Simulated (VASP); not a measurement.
# SmSb with r2SCAN + rVV10 + U: from relaxation to properties, part 4 of 11

Wanted: the relaxed cell of SmSb and its properties. The start is a cell from a database of measured crystal structures.

VASP 6.6.1, plane waves and PAW; the level of theory is named at each step.

Still holding for the runs below: The k-mesh is coarse for a metal. DFT+U on an f shell has many metastable occupations, and no search among them was made.

So far. Step 2 (Magnetic order: ferromagnetic): The run ends ferromagnetic with a largest moment of 5.50 μB, and the mesh shows no gap.

### Step 3. Magnetic order: antiferromagnetic, q = (0, 0, 1/2) (continued)

Level of this step: r2SCAN with rVV10, DFT+U (Sm f 7 eV), spin-polarised from an antiferromagnetic start; plane waves and PAW (Sm, Sb) (VASP).

OUTCAR, selected parts (step 3):

```text
  LATTYP: Found a trigonal (rhomboedric) cell.
 ALAT       =     7.6767008539
 COS(alpha) =     0.8333333333

 Subroutine GETGRP returns: Found 12 space group operations
 (whereof 12 operations were pure point group operations)

The static configuration has the point symmetry D_3d.

 Found     32 irreducible k-points:

   k-points           NKPTS =     32   k-points in BZ     NKDIM =     32   number of bands    NBANDS=     29

   dimension x,y,z NGX =    32 NGY =   32 NGZ =   64
   dimension x,y,z NGXF=    64 NGYF=   64 NGZF=  128

   ENCUT  =  450.0 eV  33.07 Ry    5.75 a.u.   7.67  7.67 15.33*2*pi/ulx,y,z

   NELECT =      42.0000    total number of electrons

atom =   1  type =  1  l = 3

 onsite density matrix

spin component  1

  0.9313 -0.0025 -0.0370  0.0001  0.0001  0.0008 -0.0018
 -0.0025  0.0003 -0.0019 -0.0032 -0.0019  0.0000  0.0025
 -0.0370 -0.0019  0.9504  0.0015 -0.0006  0.0009 -0.0001
  0.0001 -0.0032  0.0015  0.9026  0.0015  0.0000 -0.0001
  0.0001 -0.0019 -0.0006  0.0015  0.9504 -0.0009  0.0370
  0.0008  0.0000  0.0009  0.0000 -0.0009  0.9791  0.0008
 -0.0018  0.0025 -0.0001 -0.0001  0.0370  0.0008  0.9313

spin component  2

  0.0012 -0.0000  0.0004  0.0000  0.0000 -0.0000 -0.0000
 -0.0000  0.0002 -0.0000 -0.0000 -0.0000  0.0000  0.0000
  0.0004 -0.0000  0.0010  0.0000  0.0000  0.0000 -0.0000
  0.0000 -0.0000  0.0000  0.0016  0.0000 -0.0000 -0.0000
  0.0000 -0.0000  0.0000  0.0000  0.0010 -0.0000 -0.0004
 -0.0000  0.0000  0.0000 -0.0000 -0.0000  0.0007 -0.0000
 -0.0000  0.0000 -0.0000 -0.0000 -0.0004 -0.0000  0.0012

 occupancies and eigenvectors

  o =  0.0002  v =  0.0000  0.0000  0.0000  0.0000  0.0000  0.0000  0.0000  0.0006  1.0000  0.0004  0.0007  0.0004  0.0000 -0.0006      0.0000  0.0000  0.0000  0.0000  0.0000  0.0000  0.0000  0.0000  0.0000  0.0000  0.0000  0.0000  0.0000  0.0000
  o =  0.0002  v =  0.0028  1.0000  0.0021  0.0035  0.0021  0.0000 -0.0028  0.0000  0.0000  0.0000  0.0000  0.0000  0.0000  0.0000      0.0000  0.0000  0.0000  0.0000  0.0000  0.0000  0.0000  0.0000  0.0000  0.0000  0.0000  0.0000  0.0000  0.0000
  o =  0.0006  v =  0.0000  0.0000  0.0000  0.0000  0.0000  0.0000  0.0000 -0.3536  0.0000  0.4564 -0.0000 -0.4564 -0.5774 -0.3536      0.0000  0.0000  0.0000  0.0000  0.0000  0.0000  0.0000  0.0000  0.0000  0.0000  0.0000  0.0000  0.0000  0.0000
  o =  0.0007  v =  0.0000  0.0000  0.0000  0.0000  0.0000  0.0000  0.0000 -0.2218  0.0000  0.2577  0.0018 -0.3644  0.8126 -0.3021      0.0000  0.0000  0.0000  0.0000  0.0000  0.0000  0.0000  0.0000  0.0000  0.0000  0.0000  0.0000  0.0000  0.0000
  o =  0.0007  v =  0.0000  0.0000  0.0000  0.0000  0.0000  0.0000  0.0000  0.4482  0.0000 -0.5918  0.0192 -0.5327 -0.0771 -0.3985      0.0000  0.0000  0.0000  0.0000  0.0000  0.0000  0.0000  0.0000  0.0000  0.0000  0.0000  0.0000  0.0000  0.0000
  o =  0.0015  v =  0.0000  0.0000  0.0000  0.0000  0.0000  0.0000  0.0000 -0.0879 -0.0000 -0.0922 -0.6355  0.4608 -0.0121 -0.6062      0.0000  0.0000  0.0000  0.0000  0.0000  0.0000  0.0000  0.0000  0.0000  0.0000  0.0000  0.0000  0.0000  0.0000
  o =  0.0015  v =  0.0000  0.0000  0.0000  0.0000  0.0000  0.0000  0.0000 -0.6394 -0.0000 -0.4915  0.5123  0.1944 -0.0150 -0.2216      0.0000  0.0000  0.0000  0.0000  0.0000  0.0000  0.0000  0.0000  0.0000  0.0000  0.0000  0.0000  0.0000  0.0000
  o =  0.0017  v =  0.0000  0.0000  0.0000  0.0000  0.0000  0.0000  0.0000 -0.4564  0.0012 -0.3536 -0.5773 -0.3536  0.0000  0.4564      0.0000  0.0000  0.0000  0.0000  0.0000  0.0000  0.0000  0.0000  0.0000  0.0000  0.0000  0.0000  0.0000  0.0000
  o =  0.9015  v = -0.1445  0.0000 -0.0861 -0.6085  0.4800  0.0139 -0.6090  0.0000  0.0000  0.0000  0.0000  0.0000  0.0000  0.0000      0.0000  0.0000  0.0000  0.0000  0.0000  0.0000  0.0000  0.0000  0.0000  0.0000  0.0000  0.0000  0.0000  0.0000
  o =  0.9015  v =  0.6290  0.0000  0.4926 -0.5441 -0.1404 -0.0156  0.2137  0.0000  0.0000  0.0000  0.0000  0.0000  0.0000  0.0000      0.0000  0.0000  0.0000  0.0000  0.0000  0.0000  0.0000  0.0000  0.0000  0.0000  0.0000  0.0000  0.0000  0.0000
  o =  0.9047  v =  0.4564 -0.0060  0.3535  0.5773  0.3535  0.0000 -0.4564  0.0000  0.0000  0.0000  0.0000  0.0000  0.0000  0.0000      0.0000  0.0000  0.0000  0.0000  0.0000  0.0000  0.0000  0.0000  0.0000  0.0000  0.0000  0.0000  0.0000  0.0000
  o =  0.9787  v =  0.3536 -0.0000 -0.4564 -0.0000  0.4564  0.5774  0.3536  0.0000  0.0000  0.0000  0.0000  0.0000  0.0000  0.0000      0.0000  0.0000  0.0000  0.0000  0.0000  0.0000  0.0000  0.0000  0.0000  0.0000  0.0000  0.0000  0.0000  0.0000
  o =  0.9793  v = -0.1562  0.0000  0.2336 -0.0036 -0.4238  0.8040 -0.3081  0.0000  0.0000  0.0000  0.0000  0.0000  0.0000  0.0000      0.0000  0.0000  0.0000  0.0000  0.0000  0.0000  0.0000  0.0000  0.0000  0.0000  0.0000  0.0000  0.0000  0.0000
  o =  0.9793  v =  0.4751 -0.0000 -0.6017 -0.0206 -0.4867 -0.1405 -0.3940  0.0000  0.0000  0.0000  0.0000  0.0000  0.0000  0.0000      0.0000  0.0000  0.0000  0.0000  0.0000  0.0000  0.0000  0.0000  0.0000  0.0000  0.0000  0.0000  0.0000  0.0000

atom =   2  type =  1  l = 3

 onsite density matrix

spin component  1

spin component  2

 occupancies and eigenvectors

[...]
o =  0.0015  v =  0.3453  0.0000  0.2466 -0.8161  0.2267  0.0004 -0.3203  0.0000  0.0000  0.0000  0.0000  0.0000  0.0000  0.0000      0.0000  0.0000  0.0000  0.0000  0.0000  0.0000  0.0000  0.0000  0.0000  0.0000  0.0000  0.0000  0.0000  0.0000
  o =  0.0015  v = -0.5453  0.0000 -0.4350 -0.0185  0.4458 -0.0193 -0.5603  0.0000  0.0000  0.0000  0.0000  0.0000  0.0000  0.0000      0.0000  0.0000  0.0000  0.0000  0.0000  0.0000  0.0000  0.0000  0.0000  0.0000  0.0000  0.0000  0.0000  0.0000
  o =  0.0017  v = -0.4564  0.0012 -0.3536 -0.5773 -0.3536  0.0000  0.4564  0.0000  0.0000  0.0000  0.0000  0.0000  0.0000  0.0000      0.0000  0.0000  0.0000  0.0000  0.0000  0.0000  0.0000  0.0000  0.0000  0.0000  0.0000  0.0000  0.0000  0.0000
  o =  0.9015  v =  0.0000  0.0000  0.0000  0.0000  0.0000  0.0000  0.0000  0.3089 -0.0000  0.2622 -0.8162  0.2662  0.0001 -0.3142      0.0000  0.0000  0.0000  0.0000  0.0000  0.0000  0.0000  0.0000  0.0000  0.0000  0.0000  0.0000  0.0000  0.0000
  o =  0.9015  v =  0.0000  0.0000  0.0000  0.0000  0.0000  0.0000  0.0000  0.5667 -0.0000  0.4259 -0.0038 -0.4234 -0.0209  0.5637      0.0000  0.0000  0.0000  0.0000  0.0000  0.0000  0.0000  0.0000  0.0000  0.0000  0.0000  0.0000  0.0000  0.0000
  o =  0.9047  v =  0.0000  0.0000  0.0000  0.0000  0.0000  0.0000  0.0000  0.4564 -0.0060  0.3535  0.5773  0.3535  0.0000 -0.4564      0.0000  0.0000  0.0000  0.0000  0.0000  0.0000  0.0000  0.0000  0.0000  0.0000  0.0000  0.0000  0.0000  0.0000
  o =  0.9787  v =  0.0000  0.0000  0.0000  0.0000  0.0000  0.0000  0.0000 -0.3536  0.0000  0.4564 -0.0000 -0.4564 -0.5774 -0.3536      0.0000  0.0000  0.0000  0.0000  0.0000  0.0000  0.0000  0.0000  0.0000  0.0000  0.0000  0.0000  0.0000  0.0000
  o =  0.9793  v =  0.0000  0.0000  0.0000  0.0000  0.0000  0.0000  0.0000  0.4869 -0.0000 -0.6197 -0.0202 -0.4480 -0.2100 -0.3656      0.0000  0.0000  0.0000  0.0000  0.0000  0.0000  0.0000  0.0000  0.0000  0.0000  0.0000  0.0000  0.0000  0.0000
  o =  0.9793  v =  0.0000  0.0000  0.0000  0.0000  0.0000  0.0000  0.0000 -0.1142 -0.0000  0.1803 -0.0054 -0.4646  0.7887 -0.3412      0.0000  0.0000  0.0000  0.0000  0.0000  0.0000  0.0000  0.0000  0.0000  0.0000  0.0000  0.0000  0.0000  0.0000

 E-fermi :   3.9716

 spin component 1
 k-point     1 :       0.0000    0.0000    0.0000
  band No.  band energies     occupation
    ...
     15       2.9676      1.00000
     16       2.9676      1.00000
     17       3.2162      1.00000
     18       3.2421      1.00000
     19       3.2422      1.00000
     20       5.5255      0.00000
     21       5.5477      0.00000
     22       5.5477      0.00000
     23       6.7908      0.00000
     24       6.7908      0.00000
    ...

 k-point     2 :       0.1667    0.0000    0.0000
  band No.  band energies     occupation
    ...
     15       2.8927      1.00000
     16       3.0162      1.00000
     17       3.1287      1.00000
     18       3.2088      1.00000
     19       3.3240      1.00000
     20       4.0817      0.00092
     21       4.5528      0.00000
     22       4.5834      0.00000
     23       7.1072      0.00000
     24       7.2610      0.00000
    ...

 k-point     3 :       0.3333    0.0000    0.0000
  band No.  band energies     occupation
    ...
     17       3.1062      1.00000
     18       3.1581      1.00000
     19       3.4810      1.00000
     20       3.5353      1.00000
     21       3.6845      1.00000
     22       4.0770      0.00144
     23       5.9912      0.00000
     24       7.7992      0.00000
     25       8.3357      0.00000
     26       8.4083      0.00000
    ...

 k-point     4 :       0.5000    0.0000    0.0000
  band No.  band energies     occupation
    ...
     16       2.9707      1.00000
     17       2.9790      1.00000
     18       3.3200      1.00000
     19       3.3305      1.00000
     20       3.4313      1.00000
     21       4.3783      0.00000
     22       4.4002      0.00000
     23       4.9179      0.00000
     24       8.7457      0.00000
     25       8.7883      0.00000
    ...

  Total        4.7511895      4.7511895      4.7511895      0.0893915     -0.0893915     -0.0893915
  in kB       61.8238385     61.8238385     61.8238385      1.1631873     -1.1631873     -1.1631873
  external PRESSURE =      61.8238385 kB  Pullay stress =       0.0000000 kB

  energy-cutoff  :      450.00
  volume of cell :      123.13
      direct lattice vectors                 reciprocal lattice vectors
     0.000000000  3.134000000  3.134000000    -0.159540523  0.159540523  0.159540523
     3.134000000  0.000000000  3.134000000     0.159540523 -0.159540523  0.159540523
     6.268000000  6.268000000  0.000000000     0.079770262  0.079770262 -0.079770262

 POSITION                                       TOTAL-FORCE (eV/Angst)
 -----------------------------------------------------------------------------------
      3.13400      3.13400      3.13400        -0.000000     -0.000000      0.000000
      6.26800      6.26800      3.13400         0.000000      0.000000      0.000000
      0.00000      0.00000      0.00000        -0.000000     -0.000000     -0.000000
      3.13400      3.13400      0.00000        -0.000000     -0.000000     -0.000000
 -----------------------------------------------------------------------------------
    total drift:                               -0.000000     -0.000000     -0.000000

  FREE ENERGIE OF THE ION-ELECTRON SYSTEM (eV)
  ---------------------------------------------------
  free  energy   TOTEN  =      -125.2570141222 eV

  energy  without entropy=     -125.2536254465  energy(sigma->0) =     -125.25531978

 total charge
# of ion       s       p       d       f       tot
--------------------------------------------------
    1        2.049   5.727   0.383   5.646  13.806
    2        2.049   5.727   0.383   5.646  13.806
    3        1.130   1.420   0.011   0.000   2.561
    4        1.130   1.420   0.011   0.000   2.561
--------------------------------------------------
tot          6.359  14.294   0.789  11.291  32.733

 magnetization (x)
# of ion       s       p       d       f       tot
--------------------------------------------------
    1       -0.027  -0.159   0.099   5.632   5.545
    2        0.027   0.159  -0.099  -5.632  -5.545
    3        0.000   0.000   0.000   0.000   0.000
    4        0.000   0.000   0.000   0.000   0.000
--------------------------------------------------
tot          0.000   0.000   0.000   0.000   0.000

[... 6 further parts left out ...]
```

At this level the cell is under a pressure of 6.2 GPa, so at these settings it is away from equilibrium.

This step gave:

```
SCF cycles              : 83
electrons               : 42
bands                   : 29
irreducible k-points    : 32
symmetry operations     : 12
free energy (TOTEN)     : -125.2570 eV
energy at zero smearing : -125.2553 eV
Fermi energy            : 3.972 eV
pressure                : 6.182 GPa
```

Spin moment in the PAW sphere by atom:

| atom | spin moment in the PAW sphere (μB) |
| --- | --- |
| Sm1 | 5.54 |
| Sm2 | -5.54 |
| Sb3 | 0.00 |
| Sb4 | 0.00 |

The energy lies -22.8 meV an atom from the first pattern. The run ends antiferromagnetic with a largest moment of 5.54 μB, and the mesh shows no gap.

Wall times in the study that this comes from, which may hold more runs than are used here (VASP, r2SCAN+U+rVV10, spin-polarised, SmSb, cutoff 450 eV), all on 4 MPI ranks of Intel Xeon Platinum 8488C (Sapphire Rapids), shared host:

| run | atoms | k-mesh | runs | wall time |
| --- | --- | --- | --- | --- |
| SCF | 2 | 6×6×6 | 1 | 2.8 min |
| SCF | 4 | 6×6×6 | 1 | 20 min |
| SCF | 4 | 5×5×4 | 1 | 5.5 min |
| cell relaxation | 4 | 5×5×4 | 2 | 12 to 23 min each |

(Continued in part 5 of 11.)

[Lines on the potential files, build, host, timing and source positions are cut from VASP's logs without a mark.]

[Logs are printed without paths, hosts, clocks, repeated set-up lines and the standing remarks that a program may print on its own settings, such as how far it seeks lower states.]

[Hosts, paths, dates, database ids (printed as entryN), source tags and the programs' standing remarks are cut or masked in the printed files.]

[A measured line is paired with the nearest computed mode of its activity, which favours agreement.]

[In band tables of VASP the shares of atoms and orbitals are scaled to a sum of 1 inside the atoms' spheres.]
